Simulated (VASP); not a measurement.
# Nb: pressure against volume scale, fitted and tested on a withheld row

The database entry behind the starting cell differs from later determinations by our own check (about 0.8 % long, hydrogen-cycled sample), so it need not match the best structure at ambient conditions.

System: Nb, 1 Nb in the cell, space group Im-3m. From the study “Nb: structure and properties in VASP”.

Method: r2SCAN; plane waves and PAW (Nb_sv) (VASP 6.6.1). Settings shared by all rows: PAW datasets (Nb_sv), PAW release PBE 64, 8×8×8 k-mesh, ENCUT 400 eV, ISMEAR 1, SIGMA 0.2 eV. Spin-orbit coupling is left out; it would split some degenerate bands. The k-sampling is coarse for a metal, so the Fermi level, pressures and the shape of the cell carry errors. All values are for a static lattice at zero temperature.

Results; the value marked ? is withheld:

| volume scale | pressure (GPa) |
| --- | --- |
| 0.94 | 12.74 |
| 0.96 | 8.06 |
| 0.98 | 3.83 |
| 1 | -0.04 |
| 1.02 | -3.57 |
| 1.04 | ? |
| 1.06 | -9.74 |

**Question.** Fit the rows given and predict the pressure at volume scale = 1.04.

**Law.** The bulk modulus is B = −dP/d ln V, and it changes with volume, so the pressure is fitted as a parabola in u = ln(V/1). In symbols, P = c0 + c1 u + c2 u², with pressure in GPa.

**Fit.** Least squares on 6 rows gives c0 = -0.046742, c1 = -185.653 and c2 = 334.127.

| volume scale | u | computed | fit | computed − fit |
| --- | --- | --- | --- | --- |
| 0.94 | -0.061875 | 12.74 | 12.720 | 0.020 |
| 0.96 | -0.040822 | 8.06 | 8.089 | -0.029 |
| 0.98 | -0.020203 | 3.83 | 3.840 | -0.010 |
| 1 | 0 | -0.04 | -0.047 | 0.007 |
| 1.02 | 0.019803 | -3.57 | -3.592 | 0.022 |
| 1.06 | 0.058269 | -9.74 | -9.730 | -0.010 |

At V = 1, where u = 0, the slope gives B = −dP/d ln V = 186 GPa. The fit crosses zero pressure at u = -2.5e-4, V = 0.9997.

**Prediction.** At volume scale = 1.04, u = 0.039221, so the law predicts -6.814 GPa. The computed value is -6.79 GPa, 0.024 above the prediction (0.4 % of it). The row lies between fitted rows, so this is an interpolation. The miss is 1.3 times the rms residual of the fit, 0.018.

Wall times in the study that this comes from, which may hold more runs than are used here (VASP, SCF, r2SCAN, Nb, 1 atom, k-mesh 8×8×8, cutoff 400 eV): 6 runs, 12 to 14 s each, on 2 MPI ranks of Intel Xeon Platinum 8259CL at 2.50GHz (Skylake/Cascade Lake), shared host.

[Hosts, paths, dates, database ids (printed as entryN), source tags and the programs' standing remarks are cut or masked in the printed files.]

[A measured line is paired with the nearest computed mode of its activity, which favours agreement.]

[In band tables of VASP the shares of atoms and orbitals are scaled to a sum of 1 inside the atoms' spheres.]
